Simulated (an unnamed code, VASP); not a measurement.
# CaF2 (Fluorite) in two plane-wave programs, part 2 of 2

Aim: how closely do two programs agree when they are given the same cell, functional and k mesh?  The cell comes out of the VASP series on this material, whose earlier steps may have relaxed, scaled or displaced it; both programs get it as it stands.

VASP 6.6.1 and the unnamed code.

So far. Step 2 (VASP: band structure, LDA): The run ends at a pressure of -0.04 GPa.

### 5. VASP: dielectric response, LDA

Level of this step: LDA; plane waves and PAW (Ca_sv, F) (VASP).

The response to a field tests empty states and converges slowly with the mesh.

Input file INCAR:

```
SYSTEM = CaF2
PREC = Accurate
ENCUT = 520
EDIFF = 1E-08
NELM = 100
ISMEAR = 0
SIGMA = 0.01
LREAL = .FALSE.
ALGO = Normal
GGA = CA
NBANDS = 18
LORBIT = 11
LWAVE = .FALSE.
LCHARG = .FALSE.
KPAR = 2
LEPSILON = .TRUE.
```

Input file POSCAR:

```
CaF2
1.0
    0.0000000000      2.6688816037      2.6688816037
    2.6688816037      0.0000000000      2.6688816037
    2.6688816037      2.6688816037      0.0000000000
Ca F
1 2
Direct
    0.0000000000      0.0000000000      0.0000000000
    0.2500000000      0.2500000000      0.2500000000
    0.7500000000      0.7500000000      0.7500000000
```

Input file KPOINTS:

```
Automatic mesh
0
Gamma
11 11 11
0 0 0
```

Potentials, in the order of the species: Ca_sv and F (LDA family, release 64).

Started as:

```
> mpirun -np 2 vasp_std
```

Numbers of over 12 decimals in the logs are rounded to 6 here.

What it wrote:

```text
[... set-up lines as in an earlier step ...]
 entering main loop
       N       E                     dE             d eps       ncg     rms          rms(c)
DAV:   1     0.215790377069E+03    0.21579E+03   -0.13752E+04  2016   0.136E+03
DAV:   2    -0.935219301683E+01   -0.22514E+03   -0.21956E+03  2422   0.365E+02
DAV:   3    -0.199218126981E+02   -0.10570E+02   -0.10537E+02  2192   0.849E+01
DAV:   4    -0.202847334255E+02   -0.36292E+00   -0.36256E+00  3300   0.125E+01
[...]
DAV:  13    -0.190072890570E+02   -0.11151E-06   -0.12234E-06  2218   0.109E-02    0.221E-03
DAV:  14    -0.190072889799E+02    0.77175E-07   -0.41463E-07  2192   0.472E-03    0.286E-04
DAV:  15    -0.190072889801E+02   -0.23283E-09   -0.42698E-09  1304   0.742E-04
   1 F= -.19007289E+02 E0= -.19007289E+02  d E =-.163229E-46
 Linear response reoptimize wavefunctions to high precision
DAV:   1    -0.190072889800E+02    0.12506E-09   -0.13596E-09  1698   0.381E-04
DAV:   2    -0.190072889801E+02   -0.94587E-10   -0.43791E-10  1058   0.146E-04
 Linear response G [H, r] |phi>, progress :
  Direction:   1
[...]
RMM:  18    -0.151371884934E+00    0.23043E-06   -0.33467E-08  8748   0.102E-04    0.399E-05
RMM:  19    -0.151371860225E+00    0.24709E-07    0.60783E-10  6476   0.594E-05    0.859E-06
 change of polarisation eV/A/(eV/A) component  2 :     0.000     0.285    -0.002
 dielectric tensor                  component  2 :     0.000     2.359    -0.008
 Linear response to external field, progress :
  Direction:   3
       N       E                     dE             d eps       ncg     rms          rms(c)
RMM:   1    -0.150803570483E+00   -0.15080E+00   -0.20616E-01  9768   0.361E+00
RMM:   2    -0.153315702369E+00   -0.25121E-02   -0.23180E-02  8419   0.788E-01    0.683E-01
RMM:   3    -0.145989311599E+00    0.73264E-02   -0.92574E-03  8241   0.705E-01    0.335E-01
RMM:   4    -0.148291372247E+00   -0.23021E-02   -0.47360E-03  8990   0.533E-01    0.101E-01
[...]
RMM:  17    -0.151372084214E+00    0.50307E-06   -0.11432E-07  9577   0.184E-04    0.147E-04
RMM:  18    -0.151371917185E+00    0.16703E-06   -0.47757E-08  8796   0.102E-04    0.419E-05
RMM:  19    -0.151371929838E+00   -0.12653E-07   -0.58570E-09  6639   0.610E-05    0.827E-06
 change of polarisation eV/A/(eV/A) component  3 :    -0.001    -0.001     0.285
 dielectric tensor                  component  3 :    -0.004    -0.004     2.359
 Born effective charges drift removed
```

OUTCAR, selected parts (step 5):

```text
  Total       -0.0147381     -0.0147381     -0.0147381     -0.0000000      0.0000000     -0.0000000
  in kB       -0.6210629     -0.6210629     -0.6210629     -0.0000000      0.0000000     -0.0000000
  external PRESSURE =      -0.6210629 kB  Pullay stress =       0.0000000 kB

 POSITION                                       TOTAL-FORCE (eV/Angst)
 -----------------------------------------------------------------------------------
      0.00000      0.00000      0.00000        -0.000000      0.000000      0.000000
      1.33444      1.33444      1.33444        -0.000000     -0.000000     -0.000000
      4.00332      4.00332      4.00332         0.000000     -0.000000      0.000000
 -----------------------------------------------------------------------------------
    total drift:                                0.000000      0.000000      0.000000

 MACROSCOPIC STATIC DIELECTRIC TENSOR (including local field effects in DFT)
 ------------------------------------------------------
           2.358621     0.000000     0.000000
          -0.000000     2.358621     0.000000
          -0.000000     0.000000     2.358621
 ------------------------------------------------------

[... 1 part as in an earlier step ...]

[... 1 further part left out ...]
```

### 6. The unnamed code: dielectric response, LDA

The same cell, functional (in two slightly different forms) and mesh now go to the unnamed code, which takes its cutoff from its data sets.

The cell comes out of the VASP series on this material, whose earlier steps may have relaxed, scaled or displaced it; both programs get it as it stands.

Input file input.yaml:

```yaml
crystal:
  lattice:
    - [0.0, 2.6688816037, 2.6688816037]
    - [2.6688816037, 0.0, 2.6688816037]
    - [2.6688816037, 2.6688816037, 0.0]
  atoms:
    - { symbol: Ca, position: [0.0, 0.0, 0.0] }
    - { symbol: F, position: [0.25, 0.25, 0.25] }
    - { symbol: F, position: [0.75, 0.75, 0.75] }
hamiltonian:
  xc: lda
  pseudopotentials: { kind: paw }
kpoints:
  mp_grid: { grid: [11, 11, 11] }
scf:
  occupations: { method: fixed }
dielectric:
  method: response
```

Started as:

```
> dft run input.yaml --threads 2 --pin off --max-ram 4608MiB --backend cpu --events-out ev --progress --plain --runs-dir out
```

What it wrote:

```text
[...]
Crystal: 3 atoms, lattice volume = 38.021 Å³
Basis set: ecut = 420 eV, 725 PW (Γ), exchange–correlation on 54×54×54 points (8 copies of the dense FFT grid, shifted against one another)
Bands: 16, of which v1, the nominal top of the filled ones, is band 12 counted from 1 (11 counted from 0)
Symmetry: 48 space group operations
k-points: 126 of 1331 (irreducible under 8 space group operations, time reversal used)
[...]
0.00000    2.37896   -0.00000
         0.00000    0.00000    2.37896
    site 1:
        -1.18948   -0.00000    0.00000
         0.00000   -1.18948    0.00000
         0.00000   -0.00000   -1.18948
    site 2:
        -1.18948   -0.00000    0.00000
         0.00000   -1.18948    0.00000
         0.00000   -0.00000   -1.18948
  Z* charge neutrality: 1.493e-5 e pre-enforcement
  k-mesh period / interband length: 41.5 Å / 0.87 Å = 47.47 at k = (0.0000, 0.0000, 0.0000), direct gap 7.610 eV — 14 or more, which is no proof of convergence
[key lines of the parts left out:]
SCF converged after 7 iterations
Free energy (F): -3366.655385 eV
Fermi energy:    3.571195 eV
```

The job ended after 9.9 s (2 threads of AMD EPYC 7B13 (Zen 3), shared host; peak memory 0.54 GiB).

### 7. Differences

What differs besides the data sets and the points named for the pairs above, as far as they apply: VASP's response is taken on the typed mesh, the unnamed code refines its own for the field response alone. Total energies have different zeros and are not compared.

Compared:

```
                                     quantity  unnamed  VASP  difference
                                        ε∞ xx    2.37   2.36     +0.27 %
                                        ε∞ yy    2.37   2.36     +0.27 %
                                        ε∞ zz    2.37   2.36     +0.27 %
Born charge of Ca1 (mean of the diagonal) (e)    2.38   2.38        0.00
 Born charge of F2 (mean of the diagonal) (e)   -1.19  -1.19        0.00
```

### 8. The unnamed code: single point, LDA

A single point gives forces, pressure and levels at one fixed geometry, so differences don't come from the geometry; what else differs is listed under the comparison.

The cell comes out of the VASP series on this material, whose earlier steps may have relaxed, scaled or displaced it; both programs get it as it stands.

input.yaml, as its differences from that of step 6:

```diff
@@ -15,4 +15,7 @@
 scf:
-  occupations: { method: fixed }
-dielectric:
-  method: response
+  occupations: { method: gaussian, width: 0.05 }
+  n_extra_bands: 4
+output:
+  forces: true
+  stress: true
+  eigenvalues: true
```

What it wrote:

```text
[...]
Crystal: 3 atoms, lattice volume = 38.021 Å³
Basis set: ecut = 420 eV, 725 PW (Γ)
Bands: 16, of which v1, the nominal top of the filled ones, is band 12 counted from 1 (11 counted from 0)
Symmetry: 48 space group operations
[...]
k-points: 56 of 1331
[...]
--- Band table (eV; the first three rows and the last of 56) ---
  k-point 0: bands = [... 8 lower, 1.1944, 3.3146, 3.3146, 3.3146, 10.9248, 12.8844, 12.8844, 15.3337]
  k-point 1: bands = [... 8 lower, 1.2789, 3.2012, 3.2703, 3.2703, 11.1536, 12.9067, 12.9067, 15.2375]
  k-point 2: bands = [... 8 lower, 1.5019, 2.9255, 3.1516, 3.1516, 11.7364, 12.9652, 12.9652, 15.0255]
  k-point 55: bands = [... 8 lower, 2.3446, 2.5356, 3.2499, 3.4589, 12.0104, 13.5631, 13.7929, 13.9732]
[key lines of the parts left out:]
SCF converged after 6 iterations
Free energy (F): -3366.655385 eV
Fermi energy:    7.248415 eV
P = ⅓ Tr σ = -0.6660 GPa (-6.660 kbar)
```

Run time: 0.83 s. Hardware: 2 threads; peak memory 0.36 GiB.

The run ends at a pressure of -0.67 GPa.

### 9. VASP: single point, LDA

The same cell, functional (in two slightly different forms), mesh and smearing now go to VASP, with its own data sets and cutoff.

Input file INCAR:

```
SYSTEM = CaF2
PREC = Accurate
ENCUT = 520
EDIFF = 1E-06
NELM = 100
ISMEAR = 0
SIGMA = 0.05
LREAL = .FALSE.
ALGO = Normal
GGA = CA
NBANDS = 36
LORBIT = 11
LWAVE = .FALSE.
LCHARG = .FALSE.
KPAR = 2
LOPTICS = .TRUE.
NEDOS = 1500
CSHIFT = 0.1
```

POSCAR is that of step 5.

KPOINTS is that of step 5.

Started as:

```
> mpirun -np 2 vasp_std
```

What it wrote:

```text
[... set-up lines as in an earlier step ...]
 entering main loop
       N       E                     dE             d eps       ncg     rms          rms(c)
DAV:   1     0.204444549415E+03    0.20444E+03   -0.11768E+04  4032   0.686E+02
DAV:   2    -0.102374260312E+02   -0.21468E+03   -0.20234E+03  4512   0.233E+02
DAV:   3    -0.201596047252E+02   -0.99222E+01   -0.98230E+01  4912   0.487E+01
DAV:   4    -0.202860823260E+02   -0.12648E+00   -0.12640E+00  4628   0.534E+00
[...]
DAV:  11    -0.190072903755E+02    0.45162E-05   -0.28313E-05  4960   0.325E-02    0.948E-03
DAV:  12    -0.190072889891E+02    0.13864E-05   -0.38123E-06  5172   0.158E-02    0.241E-03
DAV:  13    -0.190072889892E+02   -0.87766E-10   -0.48251E-07  3136   0.442E-03
   1 F= -.19007289E+02 E0= -.19007289E+02  d E =-.304389E-13
 optical routines
 imaginary and real dielectric function
 recalculating local potential from charge density
 direction            1
 direction            2
 direction            3
```

Hardware: 2 MPI ranks of Intel Xeon Platinum 8259CL at 2.50GHz (Skylake/Cascade Lake), shared host.

From OUTCAR (step 9):

```text
  Total       -0.0100481     -0.0100481     -0.0100481      0.0000000      0.0000000      0.0000000
  in kB       -0.4234268     -0.4234268     -0.4234268      0.0000000      0.0000000      0.0000000
  external PRESSURE =      -0.4234268 kB  Pullay stress =       0.0000000 kB

 POSITION                                       TOTAL-FORCE (eV/Angst)
 -----------------------------------------------------------------------------------
      0.00000      0.00000      0.00000        -0.000000     -0.000000     -0.000000
      1.33444      1.33444      1.33444        -0.000000     -0.000000      0.000000
      4.00332      4.00332      4.00332         0.000000      0.000000      0.000000
 -----------------------------------------------------------------------------------
    total drift:                                0.000000      0.000000      0.000000

  FREE ENERGIE OF THE ION-ELECTRON SYSTEM (eV)
  ---------------------------------------------------
  free  energy   TOTEN  =       -19.0072889892 eV

  energy  without entropy=      -19.0072889892  energy(sigma->0) =      -19.00728899

[... 1 part as in an earlier step ...]

[... 2 further parts left out ...]
[key lines of the parts left out:]
E-fermi :  -0.7420
```

### 10. Comparison

The two programs side by side:

```
              quantity  unnamed  VASP  difference
        pressure (GPa)   -0.67  -0.04       -0.62
gap on the k mesh (eV)   7.354  7.328      +0.026
```

The unnamed code's pressure holds a Pulay correction of 0.88 GPa; VASP's holds none.

### 11. Outcome

| Item | Value |
| --- | --- |
| difference in gap over the path points (band structure, LDA) | 0.026 eV |
| difference in pressure (band structure, LDA) | -0.63 GPa |
| difference in ε∞ xx (dielectric response, LDA) | 0.27 % |
| difference in gap on the k mesh (single point, LDA) | 0.026 eV |
| difference in pressure (single point, LDA) | -0.62 GPa |

The difference in pressure is -0.63 GPa (band structure, LDA), within the 1 GPa picked in this series as the mark of a large difference. Differences of this kind measure data sets and numerical settings, not the functional's error against experiment.

[Lines on the potential files, build, host, timing and source positions are cut from VASP's logs without a mark.]

[Logs are printed without paths, hosts, clocks, repeated set-up lines and the standing remarks that a program may print on its own settings, such as how far it seeks lower states.]

[Hosts, paths, dates, database ids (printed as entryN), source tags and the programs' standing remarks are cut or masked in the printed files.]
